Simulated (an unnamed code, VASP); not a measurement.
# EuS: VASP beside the unnamed code, part 2 of 2

Wanted: the spread between two codes on one cell, functional and k mesh.  The cell comes out of the VASP series on this material, whose earlier steps may have relaxed, scaled or displaced it; both programs get it as it stands.

VASP 6.6.1 and the unnamed code.

So far: The starting structure; VASP: relaxation of cell and atoms, LDA, DFT+U.

### Step 3. The unnamed code: relaxation of cell and atoms, LDA, DFT+U

Level of this step: the unnamed code beside VASP: Kohn-Sham DFT, plane waves, LDA, DFT+U (unnamed code).

The unnamed code runs on its default PAW (the set named soft_2) files.

The same cell, functional (in two slightly different forms), mesh and smearing now go to the unnamed code, which takes its cutoff from its data sets.

input.yaml

```yaml
crystal:
  lattice:
    - [0.0, 2.9035945103, 2.9035945103]
    - [2.9035945103, 0.0, 2.9035945103]
    - [2.9035945103, 2.9035945103, 0.0]
  atoms:
    - { symbol: Eu, position: [0.0, 0.0, 0.0], spin: 7.0 }
    - { symbol: S, position: [0.5, 0.5, 0.5] }
hamiltonian:
  xc: lda
  pseudopotentials: { kind: paw }
  hubbard: { sites: [{ species: Eu, l: f, u_eff: 6.0 }] }
magnetization:
  spin_polarized: true
kpoints:
  mp_grid: { grid: [10, 10, 10] }
scf:
  occupations: { method: gaussian, width: 0.05 }
relax:
  f_tol: 0.01
  max_steps: 60
  cell: { stress_tol: 0.05 }
output:
  forces: true
  stress: true
```

The run is started by

```console
> dft run input.yaml --threads 4 --pin off --max-ram 9216MiB --backend cpu --events-out ev --progress --plain --runs-dir out
```

Numbers of over 12 decimals in the logs are rounded to 6 here.

What it wrote:

```text
Eu: projections on atomic orbitals take those of the free atom [Kr 4d10] 4f7 5s2 5p6 5d0 6s2, of charge +0.00 (hamiltonian.pseudopotentials.projection_atoms); the dataset's partial waves leave at most 1.0e-3 of an orbital's norm unspanned inside its sphere
S: projections on atomic orbitals take those of the free atom [Ne] 3s2 3p4, of charge +0.00 (hamiltonian.pseudopotentials.projection_atoms); the dataset's partial waves leave at most 1.6e-7 of an orbital's norm unspanned inside its sphere
Engine: dft, aarch64-unknown-linux-gnu
Pseudopotentials: kind: paw
Pseudopotential: Eu, paw, valence charge 17, recommended cutoff 420 eV (normal), Eu.paw
Pseudopotential: S, paw, valence charge 6, recommended cutoff 420 eV (normal), S.paw
Functional definition: SPW92
  exchange = slater_x
  correlation = pw_c
Crystal: 2 atoms, lattice volume = 48.960 Å³
Basis set: ecut = 420 eV, 941 PW (Γ)
Bands: 19, of which v1, the nominal top of the filled ones, is band 12 counted from 1 (11 counted from 0)
Symmetry: 48 space group operations
Space group: Fm-3m (ITA 225), of the structure as read, at distance tolerance 3.7e-5 Å
Magnetic group: BNS 225.116 (UNI 1618), of the structure as read, at distance tolerance 3.7e-5 Å
k-points: 47 of 1000
Non-local potential: Eu, projectors of the file, l = 0: 3, l = 1: 2, l = 2: 2, l = 3: 3
Non-local potential: S, projectors of the file, l = 0: 2, l = 1: 2, l = 2: 2
PAW form: soft (Blöchl's): semilocal exchange-correlation on the pseudo side does not see the compensation charge
PAW frozen core: Eu, regenerated for the run's functional, and the local potential with it (the file was generated under x = pbe(κ = 0.804, μ = 0.219515), c = pbe(β = 0.066725))
PAW frozen core: S, regenerated for the run's functional, and the local potential with it (the file was generated under x = pbe(κ = 0.804, μ = 0.219515), c = pbe(β = 0.066725))
PAW one-centre angular grid: Eu, 590 points (default); XC on 64 Gauss nodes
PAW one-centre angular grid: S, 110 points (default); XC on 64 Gauss nodes
Initial density: superposition of atomic densities (chi_scale 0.1, normalization cell)
Starting moments: Σ|m| = 7 μB on 1 of 2 sites
Initial wavefunctions: pseudopotential atomic-orbital guess
Functional: x = slater, c = lda
SCF iter   1: F=—  HF=-9437.826193 eV  |F-HF|=—  |Δ(HF+E_count)|=         —  Δρ=2.93e-1 (↑2.93e-1 ↓2.21e-1)  dr2=2.77e0  dr2_m=2.95e1  M=7.000 μB ∫|m|=7.233 μB  β_m=1.00  ethr=3.10e-3  ⟨swp⟩=5.8  Hψ=8599  notcnv=0
preconditioner: auto → none  [insulator: Δε(μ)=1.131 eV  Ē_g=13.210 eV  σ=0.050 eV  W_gap=1.00  n_scr=14 (ndim 8)  ℏωp=24.3 eV  f_vac=0.000  D(μ)=0.00/eV (n_scr^D=0)  ε∞_Penn≈4.4]
SCF iter   2: F=—  HF=-9430.727346 eV  |F-HF|=—  |Δ(HF+E_count)|=    7.10e0  Δρ=3.41e-2 (↑3.41e-2 ↓2.15e-2)  dr2=2.37e-1  dr2_m=3.01e-1  M=7.000 μB ∫|m|=7.169 μB  β_m=1.00  ethr=3.10e-3  ⟨swp⟩=3.2  Hψ=5113  notcnv=0  defer=146
SCF iter   3: F=—  HF=-9433.839496 eV  |F-HF|=—  |Δ(HF+E_count)|=    3.11e0  Δρ=1.05e-2 (↑1.05e-2 ↓5.22e-3)  dr2=5.94e-2  dr2_m=9.18e-3  M=7.000 μB ∫|m|=7.155 μB  β_m=1.00  ethr=1.03e-3  ⟨swp⟩=3.8  Hψ=3742  notcnv=0  defer=146
SCF iter   4: F=—  HF=-9436.880109 eV  |F-HF|=—  |Δ(HF+E_count)|=    3.04e0  Δρ=5.20e-3 (↑4.80e-3 ↓5.20e-3)  dr2=1.29e-2  dr2_m=5.92e-3  M=7.000 μB ∫|m|=7.142 μB  β_m=0.30  ethr=2.58e-4  ⟨swp⟩=3.6  Hψ=3933  notcnv=0  defer=148
Mixer restart at iter 4: flushing history
spin-set hold released at iteration 4 (site moments contracting): the magnetisation degrees of freedom join the quasi-Newton model from the next iteration; the mixer history was flushed
SCF iter   5: F=—  HF=-9438.358826 eV  |F-HF|=—  |Δ(HF+E_count)|=    1.48e0  Δρ=6.24e-3 (↑3.94e-3 ↓6.24e-3)  dr2=1.13e-2  dr2_m=7.54e-3  M=7.000 μB ∫|m|=7.136 μB  β_m=0.64  ethr=5.60e-5  ⟨swp⟩=2.7  Hψ=3660  notcnv=0  defer=150
SCF iter   6: F=—  HF=-9439.368685 eV  |F-HF|=—  |Δ(HF+E_count)|=    1.01e0  Δρ=9.24e-3 (↑9.24e-3 ↓4.43e-4)  dr2=3.47e-2  dr2_m=9.42e-3  M=7.000 μB ∫|m|=7.122 μB  β_m=0.54  ethr=4.93e-5  ⟨swp⟩=4.9  Hψ=4979  notcnv=0  defer=152
SCF iter   7: F=—  HF=-9439.356899 eV  |F-HF|=—  |Δ(HF+E_count)|=   1.18e-2  Δρ=1.40e-3 (↑9.72e-4 ↓1.40e-3)  dr2=6.47e-4  dr2_m=5.50e-4  M=7.000 μB ∫|m|=7.127 μB  β_m=0.56  ethr=4.93e-5  ⟨swp⟩=3.2  Hψ=4300  notcnv=0  defer=153
SCF iter   8: F=—  HF=-9439.358031 eV  |F-HF|=—  |Δ(HF+E_count)|=   1.13e-3  Δρ=6.94e-4 (↑6.94e-4 ↓5.52e-4)  dr2=1.13e-4  dr2_m=1.61e-4  M=7.000 μB ∫|m|=7.126 μB  β_m=0.59  ethr=2.81e-6  ⟨swp⟩=2.9  Hψ=3195  notcnv=0  defer=152
SCF iter   9: F=—  HF=-9439.358102 eV  |F-HF|=—  |Δ(HF+E_count)|=   7.14e-5  Δρ=2.27e-4 (↑2.07e-4 ↓2.27e-4)  dr2=2.65e-5  dr2_m=1.79e-5  M=7.000 μB ∫|m|=7.126 μB  β_m=0.55  ethr=4.92e-7  ⟨swp⟩=2.1  Hψ=2549  notcnv=0  defer=152
SCF iter  10: F=—  HF=-9439.358101 eV  |F-HF|=—  |Δ(HF+E_count)|=   1.66e-6  Δρ=5.61e-5 (↑4.05e-5 ↓5.61e-5)  dr2=8.86e-8  dr2_m=1.03e-6  M=7.000 μB ∫|m|=7.126 μB  β_m=0.74  ethr=4.35e-10  ⟨swp⟩=4.3  Hψ=7568  notcnv=0
SCF iter  11: F=-9439.358101 eV  HF=-9439.358101 eV  |F-HF|=4.64e-9  |Δ(HF+E_count)|=   4.39e-7  Δρ=3.12e-6 (↑3.12e-6 ↓2.44e-6)  dr2=8.48e-9  dr2_m=6.56e-10  M=7.000 μB ∫|m|=7.126 μB  ethr=3.85e-10  ⟨swp⟩=4.7  Hψ=5570  notcnv=0
[...]
atom   1  Eu    -0.00000000    -0.00000000    -0.00000000
  atom   2  S      0.00000000     0.00000000     0.00000000
  max |Σ_I F_I| component: 3.12e-30 eV/Å
--- Stress (GPa, compression-positive) ---
       -0.000977      -0.000000      -0.000000
       -0.000000      -0.000977      -0.000000
       -0.000000      -0.000000      -0.000977
  P = ⅓ Tr σ = -0.0010 GPa (-0.010 kbar)
Occupation matrices written to <dir>
--- The result so far, ahead of a search for a lower minimum behind the relaxation; the run's own can be another ---
--- Relaxed structure (3 steps of the walk, 3 accepted, 1 SCFs on fresh bases) ---
  F+E_penalty+E_count = -9439.35821453 eV   max|allowed force component| = 1.726e-30 eV/Å   (the final SCF, on the basis selected at the relaxed cell)
  cell:  # Å, volume = 48.7928 Å³
    - [0, 2.900294, 2.900294]
    - [2.900294, 0, 2.900294]
    - [2.900294, 2.900294, 0]
  atoms:
    - { symbol: Eu, position: [0, 0, 0] }
    - { symbol: S, position: [0.5, 0.5, 0.5] }
--- Search for a lower minimum behind the relaxation: the rows below count on from the relaxation's ---
SCF iter   1: F=—  HF=-9437.823929 eV  |F-HF|=—  |Δ(HF+E_count)|=         —  Δρ=2.93e-1 (↑2.93e-1 ↓2.21e-1)  dr2=2.76e0  dr2_m=2.95e1  M=7.000 μB ∫|m|=7.232 μB  β_m=1.00  ethr=3.10e-3  ⟨swp⟩=5.8  Hψ=8647  notcnv=0
preconditioner: auto → none  [insulator: Δε(μ)=1.113 eV  Ē_g=13.215 eV  σ=0.050 eV  W_gap=1.00  n_scr=14 (ndim 8)  ℏωp=24.4 eV  f_vac=0.000  D(μ)=0.00/eV (n_scr^D=0)  ε∞_Penn≈4.4]
SCF iter   2: F=—  HF=-9430.739399 eV  |F-HF|=—  |Δ(HF+E_count)|=    7.08e0  Δρ=3.40e-2 (↑3.40e-2 ↓2.15e-2)  dr2=2.36e-1  dr2_m=2.99e-1  M=7.000 μB ∫|m|=7.169 μB  β_m=1.00  ethr=3.10e-3  ⟨swp⟩=3.2  Hψ=5103  notcnv=0  defer=148
SCF iter   3: F=—  HF=-9433.839293 eV  |F-HF|=—  |Δ(HF+E_count)|=    3.10e0  Δρ=1.05e-2 (↑1.05e-2 ↓5.21e-3)  dr2=5.94e-2  dr2_m=9.12e-3  M=7.000 μB ∫|m|=7.155 μB  β_m=1.00  ethr=1.03e-3  ⟨swp⟩=3.8  Hψ=3758  notcnv=0  defer=148
SCF iter   4: F=—  HF=-9436.882036 eV  |F-HF|=—  |Δ(HF+E_count)|=    3.04e0  Δρ=5.22e-3 (↑4.80e-3 ↓5.22e-3)  dr2=1.29e-2  dr2_m=5.93e-3  M=7.000 μB ∫|m|=7.142 μB  β_m=0.30  ethr=2.58e-4  ⟨swp⟩=3.6  Hψ=3922  notcnv=0  defer=150
Mixer restart at iter 4: flushing history
spin-set hold released at iteration 4 (site moments contracting): the magnetisation degrees of freedom join the quasi-Newton model from the next iteration; the mixer history was flushed
SCF iter   5: F=—  HF=-9438.359693 eV  |F-HF|=—  |Δ(HF+E_count)|=    1.48e0  Δρ=6.26e-3 (↑3.94e-3 ↓6.26e-3)  dr2=1.13e-2  dr2_m=7.55e-3  M=7.000 μB ∫|m|=7.136 μB  β_m=0.64  ethr=5.59e-5  ⟨swp⟩=2.7  Hψ=3668  notcnv=0  defer=152
SCF iter   6: F=—  HF=-9439.368946 eV  |F-HF|=—  |Δ(HF+E_count)|=    1.01e0  Δρ=9.33e-3 (↑9.33e-3 ↓4.44e-4)  dr2=3.53e-2  dr2_m=9.57e-3  M=7.000 μB ∫|m|=7.122 μB  β_m=0.53  ethr=4.93e-5  ⟨swp⟩=5.0  Hψ=5010  notcnv=0  defer=154
SCF iter   7: F=—  HF=-9439.357000 eV  |F-HF|=—  |Δ(HF+E_count)|=   1.19e-2  Δρ=1.41e-3 (↑9.77e-4 ↓1.41e-3)  dr2=6.47e-4  dr2_m=5.53e-4  M=7.000 μB ∫|m|=7.127 μB  β_m=0.56  ethr=4.93e-5  ⟨swp⟩=3.1  Hψ=4266  notcnv=0  defer=155
SCF iter   8: F=—  HF=-9439.358144 eV  |F-HF|=—  |Δ(HF+E_count)|=   1.14e-3  Δρ=6.99e-4 (↑6.99e-4 ↓5.54e-4)  dr2=1.12e-4  dr2_m=1.62e-4  M=7.000 μB ∫|m|=7.126 μB  β_m=0.59  ethr=2.81e-6  ⟨swp⟩=2.9  Hψ=3199  notcnv=0  defer=153
SCF iter   9: F=—  HF=-9439.358216 eV  |F-HF|=—  |Δ(HF+E_count)|=   7.23e-5  Δρ=2.28e-4 (↑2.08e-4 ↓2.28e-4)  dr2=2.67e-5  dr2_m=1.80e-5  M=7.000 μB ∫|m|=7.126 μB  β_m=0.55  ethr=4.88e-7  ⟨swp⟩=2.1  Hψ=2557  notcnv=0  defer=153
SCF iter  10: F=—  HF=-9439.358214 eV  |F-HF|=—  |Δ(HF+E_count)|=   2.00e-6  Δρ=5.63e-5 (↑4.09e-5 ↓5.63e-5)  dr2=8.74e-8  dr2_m=1.04e-6  M=7.000 μB ∫|m|=7.126 μB  β_m=0.74  ethr=4.35e-10  ⟨swp⟩=2.8  Hψ=5764  notcnv=0
SCF iter  11: F=-9439.358215 eV  HF=-9439.358215 eV  |F-HF|=4.68e-9  |Δ(HF+E_count)|=   4.42e-7  Δρ=3.13e-6 (↑3.13e-6 ↓2.45e-6)  dr2=8.54e-9  dr2_m=6.50e-10  M=7.000 μB ∫|m|=7.126 μB  ethr=3.80e-10  ⟨swp⟩=3.0  Hψ=4079  notcnv=0
SCF 1 converged in 11 iterations: F = -9439.358215 eV  dr2 = 8.54e-9
SCF converged after 6 iterations
Magnetization: 7.0000 μB (15.0000 up, 8.0000 down)
Absolute magnetization: 7.1260 μB (∫|ρ↑−ρ↓|, with the PAW one-centre terms)
Spin contamination: 0.0090 ħ² per cell (⟨S²⟩ above its minimum at these occupations)
Per-site moments (μB) at R_I (Å): [(6.825670, 1.196371), (-0.057699, 1.196371)]
Free energy (F): -9439.358215 eV
Harris-Foulkes:  -9439.358215 eV  (|F-HF|=3.64e-12)
Internal energy: -9439.358200 eV  (E = F + TS)
E sigma→0 (E₀):  -9439.358208 eV
Entropy (-TS):   -0.000014 eV (-0.007 meV/atom)
Fermi energy:    9.946633 eV
--- Per-component energies (eV) ---
  E_band       = -1.435576
  E_kinetic    = 461.700114
  E_local      = -2086.464721  (includes V_loc(G=0)·N_el)
  E_nonlocal   = 513.985747
  E_hartree    = 829.432935
  E_xc         = -273.338531
  E_vxc        = -292.061681  (∫ρ·V_xc dr)
  E_hubbard    = 0.185461  (on-site DFT+U / exact-exchange correction)
  E_vhub       = -20.538313  (the Hubbard potential's part of the band-sum identity)
  E_paw        = -6760.694953  (= ΣΔE_a)
  E_vpaw       = -236.922592  (= ΣTr[D̂ρ^β])
  E_aug_tail   = 0.000001  (compensation charges beyond the density's cutoff)
  E_ewald      = -2125.452339
  E_core_change = 1.288086  (= ΣΔE_core)
  E_smearing   = -0.000014  (= −TS)
  E_closure    = 0.000000  (closes the sum)
  Σ components = -9439.358215   (vs F -9439.358215, Δ=0.00e0)
--- Forces (eV/Å), atoms counted from 1 ---
  atom   1  Eu    -0.00000000    -0.00000000    -0.00000000
  atom   2  S      0.00000000     0.00000000     0.00000000
  max |Σ_I F_I| component: 3.12e-30 eV/Å
--- Stress (GPa, compression-positive) ---
       -0.000977      -0.000000      -0.000000
       -0.000000      -0.000977      -0.000000
       -0.000000      -0.000000      -0.000977
  P = ⅓ Tr σ = -0.0010 GPa (-0.010 kbar)
--- Relaxed structure (3 steps of the walk, 3 accepted, 1 SCFs on fresh bases) ---
  F+E_penalty+E_count = -9439.35821453 eV   max|allowed force component| = 1.726e-30 eV/Å   (the final SCF, on the basis selected at the relaxed cell)
  cell:  # Å, volume = 48.7928 Å³
    - [0, 2.900294, 2.900294]
    - [2.900294, 0, 2.900294]
    - [2.900294, 2.900294, 0]
  atoms:
    - { symbol: Eu, position: [0, 0, 0] }
    - { symbol: S, position: [0.5, 0.5, 0.5] }
```

Run time: 15 s. Hardware: 4 threads of Arm Neoverse N1, shared host; peak memory 0.46 GiB; 52 s of CPU time.

### Step 4. Side by side

Known differences besides the PAW data sets themselves: U acts on the PAW sphere in VASP and on atomic orbitals in the unnamed code, so only states and trends compare; the two LDA forms differ slightly; both relaxations stop at a tolerance, which leaves soft axes loose, and VASP keeps its plane-wave basis; the cutoff is 420 eV in the unnamed code and 450 eV in VASP; the unnamed code makes its cores anew for this functional, VASP keeps those of its PBE data sets; the unnamed code adds a Pulay correction to the stress that steers its cell, VASP none; site moments are counted in spheres of each program's own size. Total energies have different zeros and are not compared.

The two programs side by side:

| quantity | unnamed code | VASP | difference |
| --- | --- | --- | --- |
| volume (Å³) | 48.79 | 48.89 | -0.21 % |
| edge a after relaxation, in the typed setting (Å) | 4.102 | 4.104 | -0.07 % |
| total moment (μB) | 7.00 | 7.00 | 0.00 |
| moment on Eu1 (μB) | 6.83 | 6.73 | +0.10 |
| moment on S2 (μB) | -0.06 | -0.06 | 0.00 |

The walks stopped with 0.00 GPa left in the unnamed code and 0.03 GPa in VASP; each walk ends within a tolerance, so the volume difference is uncertain by about these residues over the bulk modulus, most in soft cells.

### Step 5. Summary of results

| Item | Value |
| --- | --- |
| difference in moment on Eu1 (relaxation of cell and atoms, LDA, DFT+U) | 0.097 μB |

What this shows: The difference in moment on Eu1 is 0.097 μB (relaxation of cell and atoms, LDA, DFT+U). How closely two codes agree says nothing of how well the functional describes the real material.

[Lines on the potential files, build, host, timing and source positions are cut from VASP's logs without a mark.]

[Logs are printed without paths, hosts, clocks, repeated set-up lines and the standing remarks that a program may print on its own settings, such as how far it seeks lower states.]

[Hosts, paths, dates, database ids (printed as entryN), source tags and the programs' standing remarks are cut or masked in the printed files.]
